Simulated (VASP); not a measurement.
# RbGdO2 (R-3m) in VASP: single point with PBEsol

Aim: the single point of RbGdO2 with PBEsol.

Program: VASP 6.6.1. These are calculated values, not measurements. Logs are shortened: lines on timing, memory, paths and dates and some standing lists are left out, and cuts for length are marked.

### Step 1. The cell of the first run

Symmetry: R-3m, No. 166, trigonal system. The conventional cell has a = 3.548 Å, b = 3.548 Å, c = 19.580 Å, α = 90.00°, β = 90.00°, γ = 120.00°. Rb (site symmetry -3m) has 6 O at 3.02 Å and 6 Rb at 3.55 Å and 6 Gd at 3.85 Å within 4.0 Å. Gd (site symmetry -3m) has 6 O at 2.30 Å within 3.0 Å. Within 3.1 Å of O (site symmetry 3m) lie 3 Gd at 2.30 Å and 3 O at 2.93 Å and 3 Rb at 3.02 Å.

### Step 2. Single point, PBEsol, collinear spin, ferromagnetic start

INCAR reads:

```
PREC = Accurate
ENCUT = 520
EDIFF = 1E-7
ISMEAR = -1
SIGMA = 0.08
LREAL = F
LASPH = T
NELM = 150
ALGO = Normal
ISIF = 2
LWAVE = F
LCHARG = F
ISPIN = 2
MAGMOM = 0 8.4 0 0
LORBIT = 11
NUPDOWN = 8.4
LMAXMIX = 6
GGA = PS
NBANDS = 32
```

KPOINTS reads:

```
Automatic mesh
0
Gamma
  9 9 9
```

POSCAR reads:

```
RbGdO2
1.0
    1.7740000000      1.0242193775      6.5266666667
   -1.7740000000      1.0242193775      6.5266666667
    0.0000000000     -2.0484387551      6.5266666667
Rb Gd O
1 1 2
Direct
    0.0000000000      0.0000000000      0.0000000000
    0.5000000000      0.5000000000      0.5000000000
    0.2200000000      0.2200000000      0.2200000000
    0.7800000000      0.7800000000      0.7800000000
```

Potentials or basis: VASP PAW PBE potentials, release 64 (Rb_sv, Gd, O).

Started as:

```sh
cat potpaw_PBE.64/Rb_sv/POTCAR potpaw_PBE.64/Gd/POTCAR potpaw_PBE.64/O/POTCAR > POTCAR
mpirun -np 1 vasp_std > vasp.out
```

OUTCAR:

```text
PREC = Accurate
   ENCUT = 520
   EDIFF = 1E-7
   ISMEAR = -1
   LREAL = F
   LASPH = T
   NELM = 150
   ISIF = 2
   ISPIN = 2
   LORBIT = 11
   NUPDOWN = 8.4
   GGA = PS

 ion  position               nearest neighbor table
   1  0.000  0.000  0.000-   4 3.02   4 3.02   3 3.02   3 3.02   4 3.02   3 3.02   2 3.85   2 3.85
                             2 3.85   2 3.85   2 3.85   2 3.85
   2  0.500  0.500  0.500-   3 2.30   4 2.30   3 2.30   3 2.30   4 2.30   4 2.30   1 3.85   1 3.85
                             1 3.85   1 3.85   1 3.85   1 3.85
   3  0.220  0.220  0.220-   2 2.30   2 2.30   2 2.30   1 3.02   1 3.02   1 3.02
   4  0.780  0.780  0.780-   2 2.30   2 2.30   2 2.30   1 3.02   1 3.02   1 3.02

  LATTYP: Found a trigonal (rhomboedric) cell.
 ALAT       =     6.8405759342
 COS(alpha) =     0.8654908308

  Lattice vectors:

 A1 = (   1.7740000000,   1.0242193775,   6.5266666667)
 A2 = (  -1.7740000000,   1.0242193775,   6.5266666667)
 A3 = (   0.0000000000,  -2.0484387551,   6.5266666667)

Analysis of symmetry for initial positions (statically):
=====================================================================
 Subroutine PRICEL returns:
 Original cell was already a primitive cell.

 Routine SETGRP: Setting up the symmetry group for a
 trigonal (rhombohedral) supercell.

 Subroutine GETGRP returns: Found 12 space group operations
 (whereof 12 operations were pure point group operations)
 out of a pool of 12 trial point group operations.

The static configuration has the point symmetry D_3d.

Analysis of symmetry for dynamics (positions and initial velocities):
=====================================================================
 Subroutine PRICEL returns:
 Original cell was already a primitive cell.

 Routine SETGRP: Setting up the symmetry group for a
 trigonal (rhombohedral) supercell.

 Subroutine GETGRP returns: Found 12 space group operations
 (whereof 12 operations were pure point group operations)
 out of a pool of 12 trial point group operations.

The dynamic configuration has the point symmetry D_3d.

Analysis of structural, dynamic, and magnetic symmetry:
=====================================================================
 Subroutine PRICEL returns:
 Original cell was already a primitive cell.

 Routine SETGRP: Setting up the symmetry group for a
 trigonal (rhombohedral) supercell.

 Subroutine GETGRP returns: Found 12 space group operations
 (whereof 12 operations were pure point group operations)
 out of a pool of 12 trial point group operations.

The overall configuration has the point symmetry D_3d.

 Subroutine INISYM returns: Found 12 space group operations
 (whereof 12 operations are pure point group operations),
 and found     1 'primitive' translations

----------------------------------------------------------------------------------------

                                     Primitive cell

  volume of cell :      71.1524

  direct lattice vectors                    reciprocal lattice vectors
     1.774000000  1.024219377  6.526666667     0.281848929  0.162725555  0.051072523
    -1.774000000  1.024219377  6.526666667    -0.281848929  0.162725555  0.051072523
     0.000000000 -2.048438755  6.526666667     0.000000000 -0.325451110  0.051072523

  length of vectors
     6.840575934  6.840575934  6.840575934     0.329434102  0.329434102  0.329434102

  position of ions in fractional coordinates (direct lattice)
     0.000000000  0.000000000  0.000000000
     0.500000000  0.500000000  0.500000000
     0.220000000  0.220000000  0.220000000
     0.780000000  0.780000000  0.780000000

  ion indices of the primitive-cell ions
   primitive index   ion index
                 1           1
                 2           2
                 3           3
                 4           4

----------------------------------------------------------------------------------------

 KPOINTS: Automatic mesh

Automatic generation of k-mesh.
 Grid dimensions read from file:
 generate k-points for:    9    9    9

 Generating k-lattice:

  Cartesian coordinates                     Fractional coordinates (reciprocal lattice)
     0.031316548  0.018080617  0.005674725     0.111111111 -0.000000000  0.000000000
    -0.031316548  0.018080617  0.005674725    -0.000000000  0.111111111  0.000000000
     0.000000000 -0.036161234  0.005674725     0.000000000  0.000000000  0.111111111

  Length of vectors
     0.036603789  0.036603789  0.036603789

  Shift w.r.t. Gamma in fractional coordinates (k-lattice)
     0.000000000  0.000000000  0.000000000

 Subroutine IBZKPT returns following result:
 ===========================================

 Found     85 irreducible k-points:

 Following reciprocal coordinates:
            Coordinates               Weight
  0.000000  0.000000  0.000000      1.000000
  0.111111 -0.000000  0.000000      6.000000
  0.222222 -0.000000  0.000000      6.000000
  0.333333 -0.000000 -0.000000      6.000000
  0.444444 -0.000000  0.000000      6.000000
  0.111111  0.111111  0.000000      6.000000
[... 16 lines left out ...]
 -0.333333  0.333333  0.000000      6.000000
  0.444444  0.444444  0.000000      6.000000
 [... further k-points ...]
   k-points           NKPTS =     85   k-points in BZ     NKDIM =     85   number of bands    NBANDS=     32
   number of dos      NEDOS =    301   number of ions     NIONS =      4
   total plane-waves  NPLWV = 157464
   dimension x,y,z NGX =    54 NGY =   54 NGZ =   54
   dimension x,y,z NGXF=   108 NGYF=  108 NGZF=  108
   ions per type =               1   1   2
   NGX,Y,Z   is equivalent  to a cutoff of  13.12, 13.12, 13.12 a.u.
   NGXF,Y,Z  is equivalent  to a cutoff of  26.25, 26.25, 26.25 a.u.
 SYSTEM =  unknown system
   PREC   = accura    normal or accurate (medium, high low for compatibility)
   ISTART =      0    job   : 0-new  1-cont  2-samecut
   ICHARG =      2    charge: 1-file 2-atom 10-const
   ISPIN  =      2    spin polarized calculation?
   LNONCOLLINEAR =      F non collinear calculations
   LSORBIT =      F    spin-orbit coupling
   LASPH  =      T    aspherical Exc in radial PAW
   ENCUT  =  520.0 eV  38.22 Ry    6.18 a.u.  12.72 12.72 12.72*2*pi/ulx,y,z
   NELM   =    150;   NELMIN=  2; NELMDL= -5     # of ELM steps
   EDIFF  = 0.1E-06   stopping-criterion for ELM
   LREAL  =      F    real-space projection
   EDIFFG = 0.1E-05   stopping-criterion for IOM
   NSW    =      0    number of steps for IOM
   IBRION =     -1    ionic relax: 0-MD 1-quasi-New 2-CG
   NFREE  =      0    steps in history (QN), initial steepest desc. (CG)
   ISIF   =      2    stress and relaxation
   ISYM   =      2    0-nonsym 1-usesym 2-fastsym
   POTIM  = 0.5000    time-step for ionic-motion
   TEBEG  =    0.0;   TEEND  =   0.0 temperature during run
   PSTRESS=    0.0 pullay stress
   NELECT =      39.0000    total number of electrons
   NUPDOWN=       8.4000    fix difference up-down
   EMIN   =  10.00;   EMAX   =-10.00  energy-range for DOS
   EFERMI =   0.00;   METHOD = LEGACY
   ISMEAR =    -1;   SIGMA  =   0.08  broadening in eV -4-tet -1-fermi 0-gaus
   EFERMI_NEDOS =   21; number of points for ismear=-14 and -15
   IALGO  =     38    algorithm
   IMIX   =      4    mixing-type and parameters
     AMIX     =   0.40;   BMIX     =  1.00
     AMIX_MAG =   1.60;   BMIX_MAG =  1.00
  volume/ion in A,a.u.               =      17.79       120.04
  Fermi-wavevector in a.u.,A,eV,Ry     =   1.339779  2.531816 24.422575  1.795009
  Thomas-Fermi vector in A             =   2.468144
   LORBIT       =     11    0 simple, 1 ext, 2 COOP (PROOUT), +10 PAW based schemes
   GGA     = PS    functional components
   LHFCALC =     F    Hartree Fock is set to
   AEXX    =    0.0000 exact exchange contribution
   IVDW    =     0    specifies the selected vdW correction
   LEPSILON=     F    determine dielectric tensor
   LRPA    =     F    only Hartree local field effects (RPA)
 spin polarized calculation
  energy-cutoff  :      520.00
  volume of cell :       71.15
 maximum number of plane-waves:      1969
 NGX is ok and might be reduce to    54
   NGX = 25   NGY = 25   NGZ = 25

 number of electron      39.0000003 magnetization       8.4000004

 Free energy of the ion-electron system (eV)
  ---------------------------------------------------
  ext. energy  EPLUGINS =         0.00000000
  ---------------------------------------------------
  free energy    TOTEN  =       -31.09431492 eV

  energy without entropy =      -30.99711699  energy(sigma->0) =      -31.04571595

 E-fermi :   0.2132     XC(G=0): -10.3174

 val. band max:        5.3261472147   @ k =   0.4444   0.3333   0.2222
 cond. band min:       0.2143635177   @ k =   0.4444   0.2222   0.2222
 fundamental gap:     -5.1117836970
 Fermi energy:         5.3265847609

 spin component 1

 k-point     1 :       0.0000    0.0000    0.0000
  band No.  band energies     occupation
      1     -41.0347      1.00000
      2     -24.2194      1.00000
      3     -19.2298      1.00000
      4     -18.2293      1.00000
      5     -18.2293      1.00000
      6     -15.6973      1.00000
[... 23 lines left out ...]
     30       9.6327      0.00000
     31       9.6327      0.00000

 k-point     2 :       0.1111   -0.0000    0.0000
  band No.  band energies     occupation
      1     -41.0264      1.00000
      2     -24.1947      1.00000
      3     -19.1718      1.00000
      4     -18.5147      1.00000
      5     -18.2546      1.00000
      6     -15.4053      1.00000
[... 23 lines left out ...]
     30       9.8552      0.00000
     31       9.9665      0.00000

 k-point     3 :       0.2222   -0.0000    0.0000
  band No.  band energies     occupation
      1     -41.0052      1.00000
      2     -24.1311      1.00000
      3     -19.1372      1.00000
      4     -18.9367      1.00000
      5     -18.3181      1.00000
      6     -14.9903      1.00000
[... 703 lines left out ...]
     30       9.8387      0.00000
     31      11.0703      0.00000

 k-point    24 :       0.4444    0.4444    0.0000
  band No.  band energies     occupation
      1     -40.9651      1.00000
      2     -24.0068      1.00000
      3     -19.8501      1.00000
      4     -18.5951      1.00000
      5     -18.4343      1.00000
      6     -15.4938      1.00000
[... 23 lines left out ...]
     30      10.7903      0.00000
     31      11.1727      0.00000

 [... further k-points ...]

 spin component 2

 k-point     1 :       0.0000    0.0000    0.0000
  band No.  band energies     occupation
      1     -37.8944      1.00000
      2     -24.1432      1.00000
      3     -17.4311      1.00000
      4     -15.9706      1.00000
      5     -15.9706      1.00000
      6     -15.0923      1.00000
[... 23 lines left out ...]
     30      10.0790      0.00000
     31      10.0790      0.00000

 k-point     2 :       0.1111   -0.0000    0.0000
  band No.  band energies     occupation
      1     -37.8833      1.00000
      2     -24.1198      1.00000
      3     -17.3531      1.00000
      4     -16.5540      1.00000
      5     -16.0031      1.00000
      6     -14.5144      1.00000
[... 23 lines left out ...]
     30      10.4041      0.00000
     31      10.4562      0.00000

 k-point     3 :       0.2222   -0.0000    0.0000
  band No.  band energies     occupation
      1     -37.8550      1.00000
      2     -24.0595      1.00000
      3     -17.3952      1.00000
      4     -17.0389      1.00000
      5     -16.0839      1.00000
      6     -14.0088      1.00000
[... 703 lines left out ...]
     30      10.7686      0.00000
     31      11.6406      0.00000

 k-point    24 :       0.4444    0.4444    0.0000
  band No.  band energies     occupation
      1     -37.8013      1.00000
      2     -23.9421      1.00000
      3     -18.2650      1.00000
      4     -16.3578      1.00000
      5     -16.2307      1.00000
      6     -14.8819      1.00000
[... 23 lines left out ...]
     30      11.4347      0.00000
     31      12.1401      0.00000

 [... further k-points ...]

 [bands above 31 left out]

------------------------ aborting loop because EDIFF is reached ----------------------------------------

  FORCE on cell =-STRESS in cart. coord.  units (eV):
  Direction    XX          YY          ZZ          XY          YZ          ZX
  --------------------------------------------------------------------------------------
  -------------------------------------------------------------------------------------
  Total        3.1584385      3.1584385      0.7629147     -0.0000000     -0.0000000      0.0000000
  in kB       71.1203236     71.1203236     17.1789759     -0.0000000     -0.0000000      0.0000000
  external PRESSURE =      53.1398744 kB  Pullay stress =       0.0000000 kB

 VOLUME and BASIS-vectors are now :
 -----------------------------------------------------------------------------
  energy-cutoff  :      520.00
  volume of cell :       71.15
      direct lattice vectors                 reciprocal lattice vectors
     1.774000000  1.024219377  6.526666667     0.281848929  0.162725555  0.051072523
    -1.774000000  1.024219377  6.526666667    -0.281848929  0.162725555  0.051072523
     0.000000000 -2.048438755  6.526666667     0.000000000 -0.325451110  0.051072523

 POSITION                                       TOTAL-FORCE (eV/Angst)
 -----------------------------------------------------------------------------------
      0.00000      0.00000      0.00000         0.000000     -0.000000      0.000000
      0.00000     -0.00000      9.79000        -0.000000     -0.000000      0.000000
      0.00000     -0.00000      4.30760         0.000000     -0.000000      0.300118
      0.00000     -0.00000     15.27240         0.000000      0.000000     -0.300118
 -----------------------------------------------------------------------------------
    total drift:                               -0.000000     -0.000000      0.000000

  FREE ENERGIE OF THE ION-ELECTRON SYSTEM (eV)
  ---------------------------------------------------
  free  energy   TOTEN  =       -31.0943149160 eV

  energy  without entropy=      -30.9971169933  energy(sigma->0) =      -31.04571595

 total charge

# of ion       s       p       d       f       tot
--------------------------------------------------
    1        1.956   5.316   0.078   0.000   7.350
    2        2.034   5.638   0.579   7.023  15.274
    3        1.570   3.364   0.000   0.000   4.934
    4        1.570   3.364   0.000   0.000   4.934
--------------------------------------------------
tot          7.131  17.682   0.657   7.023  32.492

 magnetization (x)

# of ion       s       p       d       f       tot
--------------------------------------------------
    1        0.019   0.007   0.053   0.000   0.079
    2        0.002  -0.059   0.132   6.839   6.914
    3        0.005   0.289   0.000   0.000   0.295
    4        0.005   0.289   0.000   0.000   0.295
--------------------------------------------------
tot          0.031   0.527   0.185   6.839   7.583
```

Run time: 47 min. Hardware: 1 thread of Intel Xeon Platinum 8259CL at 2.50GHz (Skylake/Cascade Lake), shared host; peak memory 0.76 GiB.

What came out:

* Free energy: -31.0943 eV
* Pressure: 5.3 GPa
* Largest force: 0.300 eV/Å
* Net moment: 8.40 μB per cell
* Site moments: Rb +0.08; Gd +6.91; O +0.29 μB
* Valence electrons inside the program's atomic spheres: Rb 7.35; Gd 15.27; O 4.93

Forces on the atoms (eV/Å):
```
Rb   0.000  0.000  0.000
Gd   0.000  0.000  0.000
O    0.000  0.000  0.300
O    0.000  0.000 -0.300
```

Stress tensor (GPa, compression positive):
```
7.11 0.00 0.00
0.00 7.11 0.00
0.00 0.00 1.72
```

Caveat: the stress differs along the axes, from 2 to 7 GPa; the PAW data sets were made with another functional, which shifts forces and pressure a little; spin-orbit coupling is left out, which moves the levels of the heavy elements; the total moment is fixed, so each spin has its own Fermi level and the state may be an excited one; a cell with one magnetic atom can't hold antiferromagnetic order, which such compounds often take; semilocal functionals describe open f shells poorly, which spoils levels, moments and volumes. The state reached can hang on the start; a lower one may exist.
